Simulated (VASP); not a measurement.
TeRh, 4 atoms in the cell. Symmetry: P6_3/mmc, No. 194, hexagonal system. The conventional cell has a = 3.990 Å, b = 3.990 Å, c = 5.660 Å, α = 90.00°, β = 90.00°, γ = 120.00°. Te (site symmetry -6m2) is surrounded by 6 Rh at 2.70 Å. Rh (site symmetry -3m) has 6 Te at 2.70 Å and 2 Rh at 2.83 Å as nearest neighbours. 

- Program: VASP 6.6.1
- Task: density of states
- Functional: MS2
- Potentials or basis: VASP PAW PBE potentials, release 64 (Te, Rh_pv)
- Cutoff: 520 eV
- k mesh: 8 × 8 × 5
- Occupations: gaussian, width 0.05 eV
- Spin: no spin polarisation
- Further INCAR settings: PREC = High; ALGO = Normal; EDIFF = 1.00e-08

Potentials or basis: VASP PAW PBE potentials, release 64 (Te, Rh_pv).

The run is started by

```bash
$ python run.py
```

Hardware: 1 thread of Intel(R) Xeon(R) Platinum 8488C (Sapphire Rapids), with other jobs on the host.

Question: How long does it take, and how much memory?

Answer: It took 4.1 min on 1 thread of Intel(R) Xeon(R) Platinum 8488C (Sapphire Rapids), with other jobs on the host, peak memory 0.18 GiB. Counts: scf iterations 30, k points 30.
